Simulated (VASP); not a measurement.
# LiCu2P2 (I4/mmm) in VASP: a series of runs

LiCu2P2 is run at these levels: r2SCAN; tasks: single point.

Program: VASP 6.6.1. These are calculated values, not measurements. Logs are shortened: lines on timing, memory, paths and dates and some standing lists are left out, and cuts for length are marked.

## 1. The cell of the first run

It takes space group I4/mmm (No. 139, tetragonal). The conventional cell has a = 3.907 Å, b = 3.907 Å, c = 9.636 Å, α = 90.00°, β = 90.00°, γ = 90.00°. Within 4.0 Å of Li (site symmetry 4/mmm) lie 10 P at 2.97 to 3.73 Å and 8 Cu at 3.10 Å and 4 Li at 3.91 Å. Within 3.2 Å of Cu (site symmetry -4m2) lie 4 P at 2.36 Å and 4 Cu at 2.76 Å and 4 Li at 3.10 Å. Within 3.0 Å of P (site symmetry 4mm) lie 1 P at 2.18 Å and 4 Cu at 2.36 Å and 4 Li at 2.97 Å.

## 2. Single point, r2SCAN

POSCAR

```
LiCu2P2
1.0
   -1.9534815200      1.9534815200      4.8181977800
    1.9534815200     -1.9534815200      4.8181977800
    1.9534815200      1.9534815200     -4.8181977800
Li Cu P
1 2 2
Direct
    0.0000000000      0.0000000000      0.0000000000
    0.7500000000      0.2500000000      0.5000000000
    0.2500000000      0.7500000000      0.5000000000
    0.3870892005      0.3870892005      0.0000000000
    0.6129107995      0.6129107995      0.0000000000
```

INCAR.step1

```
SYSTEM = LiCu2P2
ALGO = Normal
EDIFF = 1E-4
ENCUT = 520
GGA = PE
ISMEAR = -1
LASPH = .TRUE.
LCHARG = .FALSE.
LREAL = .FALSE.
LWAVE = .TRUE.
NBANDS = 26
NELM = 100
PREC = Accurate
SIGMA = 0.1
```

INCAR.step2

```
SYSTEM = LiCu2P2
ALGO = Normal
EDIFF = 1E-6
ENCUT = 520
ISIF = 2
ISMEAR = -1
ISTART = 1
LASPH = .TRUE.
LCHARG = .FALSE.
LMIXTAU = .TRUE.
LREAL = .FALSE.
LWAVE = .FALSE.
METAGGA = R2SCAN
NBANDS = 26
NELM = 100
PREC = Accurate
SIGMA = 0.1
```

KPOINTS

```
k-points
0
G
  11 11 11
  0 0 0
```

Potentials or basis: VASP PAW PBE potentials, release 64 (Li_sv, Cu, P).

Command:

```sh
> cat potpaw_PBE.64/Li_sv/POTCAR potpaw_PBE.64/Cu/POTCAR potpaw_PBE.64/P/POTCAR > POTCAR
> cp INCAR.step1 INCAR
> mpirun -np 1 vasp_std > vasp.out
> cp INCAR.step2 INCAR
> mpirun -np 1 vasp_std > vasp.out
```

OUTCAR:

```text
SYSTEM = LiCu2P2
   EDIFF = 1E-6
   ENCUT = 520
   ISIF = 2
   ISMEAR = -1
   ISTART = 1
   LASPH = .TRUE.
   LREAL = .FALSE.
   METAGGA = R2SCAN
   NELM = 100
   PREC = Accurate

 ion  position               nearest neighbor table
   1  0.000  0.000  0.000-
   2  0.750  0.250  0.500-   5 2.36   4 2.36   4 2.36   5 2.36   3 2.76   3 2.76   3 2.76   3 2.76

   3  0.250  0.750  0.500-   5 2.36   4 2.36   4 2.36   5 2.36   2 2.76   2 2.76   2 2.76   2 2.76

   4  0.387  0.387  0.000-   5 2.18   3 2.36   2 2.36   3 2.36   2 2.36
   5  0.613  0.613  0.000-   4 2.18   2 2.36   3 2.36   2 2.36   3 2.36

  LATTYP: Found a body centered tetragonal cell.
 ALAT       =     3.9069630400
 C/A-ratio  =     2.4664670388

  Lattice vectors:

 A1 = (  -1.9534815200,   1.9534815200,   4.8181977800)
 A2 = (   1.9534815200,  -1.9534815200,   4.8181977800)
 A3 = (   1.9534815200,   1.9534815200,  -4.8181977800)

Analysis of symmetry for initial positions (statically):
=====================================================================
 Subroutine PRICEL returns:
 Original cell was already a primitive cell.

 Routine SETGRP: Setting up the symmetry group for a
 body centered tetragonal supercell.

 Subroutine GETGRP returns: Found 16 space group operations
 (whereof 16 operations were pure point group operations)
 out of a pool of 16 trial point group operations.

The static configuration has the point symmetry D_4h.

Analysis of symmetry for dynamics (positions and initial velocities):
=====================================================================
 Subroutine PRICEL returns:
 Original cell was already a primitive cell.

 Routine SETGRP: Setting up the symmetry group for a
 body centered tetragonal supercell.

 Subroutine GETGRP returns: Found 16 space group operations
 (whereof 16 operations were pure point group operations)
 out of a pool of 16 trial point group operations.

The dynamic configuration has the point symmetry D_4h.

 Subroutine INISYM returns: Found 16 space group operations
 (whereof 16 operations are pure point group operations),
 and found     1 'primitive' translations

----------------------------------------------------------------------------------------

                                     Primitive cell

  volume of cell :      73.5467

  direct lattice vectors                    reciprocal lattice vectors
    -1.953481520  1.953481520  4.818197780     0.000000000  0.255953279  0.103773241
[... 86 lines left out ...]
   ISPIN  =      1    spin polarized calculation?
   LNONCOLLINEAR =      F non collinear calculations
   LSORBIT =      F    spin-orbit coupling
   LASPH  =      T    aspherical Exc in radial PAW
   ENCUT  =  520.0 eV  38.22 Ry    6.18 a.u.  10.33 10.33 10.33*2*pi/ulx,y,z
   NELM   =    100;   NELMIN=  2; NELMDL=  0     # of ELM steps
   EDIFF  = 0.1E-05   stopping-criterion for ELM
   LREAL  =      F    real-space projection
[... 7 lines left out ...]
   TEBEG  =    0.0;   TEEND  =   0.0 temperature during run
   PSTRESS=    0.0 pullay stress
   NELECT =      35.0000    total number of electrons
   NUPDOWN=      -1.0000    fix difference up-down
   EMIN   =  10.00;   EMAX   =-10.00  energy-range for DOS
   EFERMI =   0.00;   METHOD = LEGACY
   ISMEAR =    -1;   SIGMA  =   0.10  broadening in eV -4-tet -1-fermi 0-gaus
   EFERMI_NEDOS =   21; number of points for ismear=-14 and -15
   IALGO  =     38    algorithm
   IMIX   =      4    mixing-type and parameters
     AMIX     =   0.40;   BMIX     =  1.00
     AMIX_MAG =   1.60;   BMIX_MAG =  1.00
  volume/ion in A,a.u.               =      14.71        99.26
  Fermi-wavevector in a.u.,A,eV,Ry     =   1.278134  2.415323 22.226843  1.633627
  Thomas-Fermi vector in A             =   2.410694
   LORBIT       =      0    0 simple, 1 ext, 2 COOP (PROOUT), +10 PAW based schemes
   METAGGA = R2SCAN    functional components
   LHFCALC =     F    Hartree Fock is set to
   AEXX    =    0.0000 exact exchange contribution
   IVDW    =     0    specifies the selected vdW correction
   LEPSILON=     F    determine dielectric tensor
   LRPA    =     F    only Hartree local field effects (RPA)
 non-spin polarized calculation
  energy-cutoff  :      520.00
  volume of cell :       73.55
 maximum number of plane-waves:      2001
 NGX is ok and might be reduce to    42
   NGX = 21   NGY = 21   NGZ = 21

 number of electron      35.0000000 magnetization

 Free energy of the ion-electron system (eV)
  ---------------------------------------------------
  ext. energy  EPLUGINS =         0.00000000
  ---------------------------------------------------
  free energy    TOTEN  =       -43.93170360 eV

  energy without entropy =      -43.90217980  energy(sigma->0) =      -43.91694170

 E-fermi :   6.4081     XC(G=0): -11.1441

 val. band max:        6.3911768299   @ k =  -0.2727  -0.4545   0.0909
 cond. band min:       6.4367821931   @ k =   0.2727   0.0000   0.0000
 fundamental gap:      0.0456053631
 Fermi energy:         6.4081468014

 k-point     1 :       0.0000    0.0000    0.0000
  band No.  band energies     occupation
      1     -42.3263      2.00000
      2      -7.8016      2.00000
      3      -3.5644      2.00000
      4      -1.1330      2.00000
      5       1.2910      2.00000
      6       1.2910      2.00000
[... 685 lines left out ...]
     25      13.2555      0.00000
     26      14.6789      0.00000

 [... further k-points ...]

------------------------ aborting loop because EDIFF is reached ----------------------------------------

  FORCE on cell =-STRESS in cart. coord.  units (eV):
  Direction    XX          YY          ZZ          XY          YZ          ZX
  --------------------------------------------------------------------------------------
  -------------------------------------------------------------------------------------
  Total       -1.5726786     -1.5726786     -2.3476934      0.0000000      0.0000000      0.0000000
  in kB      -34.2599989    -34.2599989    -51.1432974      0.0000000      0.0000000      0.0000000
  external PRESSURE =     -39.8877651 kB  Pullay stress =       0.0000000 kB

 VOLUME and BASIS-vectors are now :
 -----------------------------------------------------------------------------
  energy-cutoff  :      520.00
  volume of cell :       73.55
      direct lattice vectors                 reciprocal lattice vectors
    -1.953481520  1.953481520  4.818197780     0.000000000  0.255953279  0.103773241
     1.953481520 -1.953481520  4.818197780     0.255953279  0.000000000  0.103773241
     1.953481520  1.953481520 -4.818197780     0.255953279  0.255953279  0.000000000

 POSITION                                       TOTAL-FORCE (eV/Angst)
 -----------------------------------------------------------------------------------
      0.00000      0.00000      0.00000        -0.000000     -0.000000     -0.000000
      0.00000      1.95348      2.40910        -0.000000     -0.000000     -0.000000
      1.95348      0.00000      2.40910        -0.000000     -0.000000     -0.000000
      0.00000      0.00000      3.73014         0.000000      0.000000      0.099019
      0.00000      0.00000      5.90625        -0.000000     -0.000000     -0.099019
 -----------------------------------------------------------------------------------
    total drift:                               -0.000000     -0.000000      0.000000

  FREE ENERGIE OF THE ION-ELECTRON SYSTEM (eV)
  ---------------------------------------------------
  free  energy   TOTEN  =       -43.9317035988 eV

  energy  without entropy=      -43.9021798015  energy(sigma->0) =      -43.91694170
```

OSZICAR.step1:

```text
N       E                     dE             d eps       ncg     rms          rms(c)
DAV:   1     0.237656912065E+03    0.23766E+03   -0.14294E+04  6552   0.165E+03
DAV:   2    -0.343756805809E+01   -0.24109E+03   -0.22889E+03  6586   0.330E+02
DAV:   3    -0.241032621733E+02   -0.20666E+02   -0.19752E+02  8634   0.113E+02
DAV:   4    -0.254448008332E+02   -0.13415E+01   -0.13292E+01 11398   0.238E+01
DAV:   5    -0.254737600209E+02   -0.28959E-01   -0.28908E-01  9300   0.314E+00    0.177E+01
DAV:   6    -0.273017972491E+02   -0.18280E+01   -0.55881E+01  8686   0.190E+02    0.146E+01
DAV:   7    -0.219043618147E+02    0.53974E+01   -0.16480E+01  8214   0.103E+02    0.475E+00
DAV:   8    -0.218338979969E+02    0.70464E-01   -0.22942E+00 10290   0.305E+01    0.246E+00
DAV:   9    -0.218104957305E+02    0.23402E-01   -0.36748E-01 10252   0.113E+01    0.699E-01
DAV:  10    -0.218118520386E+02   -0.13563E-02   -0.19541E-02 10960   0.265E+00    0.453E-01
DAV:  11    -0.218108829795E+02    0.96906E-03   -0.95683E-03  9394   0.293E+00    0.162E-01
DAV:  12    -0.218104376504E+02    0.44533E-03   -0.25392E-03 10920   0.103E+00    0.779E-02
DAV:  13    -0.218104102569E+02    0.27393E-04   -0.15023E-04  4900   0.959E-02
   1 F= -.21810410E+02 E0= -.21794692E+02  d E =-.314362E-01
```

It took 39 min on 1 thread of Intel Xeon 8259CL, shared host; peak memory 0.43 GiB.

What came out:

* Free energy: -43.9317 eV
* Largest force: 0.099 eV/Å
* Band gap on the k mesh: zero (an odd number of electrons rules out a gap without spin polarisation)

Forces in eV/Å, atoms in the order of the input:
```
Li   0.000  0.000  0.000
Cu   0.000  0.000  0.000
Cu   0.000  0.000  0.000
P    0.000  0.000  0.099
P    0.000  0.000 -0.099
```

Caveat: the cutoff is under 1.25 times the usual one of these potentials, so pressure, stress and relaxed cells hold a basis-set (Pulay) error; the PAW data sets were made with another functional, which shifts forces and pressure a little.

## 3. Single point, r2SCAN

This run uses another cell than the first one, of 14.99 Å³/atom.

POSCAR

```
LiCu2P2
1.0
   -1.9659244100      1.9659244100      4.8488877600
    1.9659244100     -1.9659244100      4.8488877600
    1.9659244100      1.9659244100     -4.8488877600
Li Cu P
1 2 2
Direct
    0.0000000000      0.0000000000      0.0000000000
    0.7500000000      0.2500000000      0.5000000000
    0.2500000000      0.7500000000      0.5000000000
    0.3870010021      0.3870010021      0.0000000000
    0.6129989979      0.6129989979      0.0000000000
```

INCAR.step1

```
  PREC = Accurate
  ENCUT = 520
  ISMEAR = -1
  SIGMA = 0.1
  LREAL = False
  LASPH = True
  NELM = 80
  NBANDS = 26
  GGA = PE
  ALGO = Normal
  EDIFF = 1E-4
  LWAVE = True
  LCHARG = False
```

INCAR.step2

```
  PREC = Accurate
  ENCUT = 520
  EDIFF = 1E-6
  ISMEAR = -1
  SIGMA = 0.1
  LREAL = False
  LASPH = True
  NELM = 80
  ALGO = Normal
  ISIF = 2
  LWAVE = False
  LCHARG = False
  METAGGA = R2SCAN
  LMIXTAU = True
  NBANDS = 26
  ISTART = 1
```

KPOINTS

```
Automatic mesh
0
Gamma
  11 11 11
```

Potentials or basis: VASP PAW PBE potentials, release 64 (Li_sv, Cu, P).

Command:

```sh
> cat potpaw_PBE.64/Li_sv/POTCAR potpaw_PBE.64/Cu/POTCAR potpaw_PBE.64/P/POTCAR > POTCAR
> cp INCAR.step1 INCAR
> mpirun -np 1 vasp_std > vasp.out
> cp INCAR.step2 INCAR
> mpirun -np 1 vasp_std > vasp.out
```

OUTCAR:

```text
PREC = Accurate
   ENCUT = 520
   EDIFF = 1E-6
   ISMEAR = -1
   LREAL = False
   LASPH = True
   NELM = 80
   ISIF = 2
   METAGGA = R2SCAN
   ISTART = 1

 ion  position               nearest neighbor table
   1  0.000  0.000  0.000-
   2  0.750  0.250  0.500-   4 2.37   5 2.37   4 2.37   5 2.37   3 2.78   3 2.78   3 2.78   3 2.78

   3  0.250  0.750  0.500-   4 2.37   5 2.37   4 2.37   5 2.37   2 2.78   2 2.78   2 2.78   2 2.78

   4  0.387  0.387  0.000-   5 2.19   3 2.37   2 2.37   3 2.37   2 2.37
   5  0.613  0.613  0.000-   4 2.19   2 2.37   3 2.37   2 2.37   3 2.37
[... 901 lines left out ...]
  -------------------------------------------------------------------------------------
  Total       -2.2480107     -2.2480107     -3.2258741      0.0000000     -0.0000000      0.0000000
  in kB      -48.0477673    -48.0477673    -68.9480911      0.0000000     -0.0000000      0.0000000
  external PRESSURE =     -55.0145419 kB  Pullay stress =       0.0000000 kB

 VOLUME and BASIS-vectors are now :
 -----------------------------------------------------------------------------
  energy-cutoff  :      520.00
  volume of cell :       74.96
      direct lattice vectors                 reciprocal lattice vectors
    -1.965924410  1.965924410  4.848887760     0.000000000  0.254333278  0.103116431
     1.965924410 -1.965924410  4.848887760     0.254333278  0.000000000  0.103116431
     1.965924410  1.965924410 -4.848887760     0.254333278  0.254333278  0.000000000

 POSITION                                       TOTAL-FORCE (eV/Angst)
 -----------------------------------------------------------------------------------
      0.00000      0.00000      0.00000         0.000000      0.000000     -0.000000
     -0.00000      1.96592      2.42444         0.000000      0.000000     -0.000000
      1.96592     -0.00000      2.42444         0.000000      0.000000     -0.000000
      0.00000      0.00000      3.75305         0.000000      0.000000      0.094339
      0.00000      0.00000      5.94473        -0.000000     -0.000000     -0.094339
 -----------------------------------------------------------------------------------
    total drift:                               -0.000000     -0.000000      0.000000

  FREE ENERGIE OF THE ION-ELECTRON SYSTEM (eV)
  ---------------------------------------------------
  free  energy   TOTEN  =       -43.8903209484 eV

  energy  without entropy=      -43.8598006302  energy(sigma->0) =      -43.87506079
```

It took 61 min on 1 thread of Intel Xeon 8259CL, shared host; peak memory 0.44 GiB.

Results:

| Item | Value |
| --- | --- |
| Free energy | -43.8903 eV |
| Largest force | 0.094 eV/Å |
| Band gap on the k mesh | zero (an odd number of electrons rules out a gap without spin polarisation) |

Forces on the atoms (eV/Å):
```
Li   0.000  0.000  0.000
Cu   0.000  0.000  0.000
Cu   0.000  0.000  0.000
P    0.000  0.000  0.094
P    0.000  0.000 -0.094
```

Caveat: the cutoff is under 1.25 times the usual one of these potentials, so pressure, stress and relaxed cells hold a basis-set (Pulay) error; the PAW data sets were made with another functional, which shifts forces and pressure a little.

[end of part 1 of 2]

The gap in the log of VASP goes by the Fermi energy; the results here count the filled bands.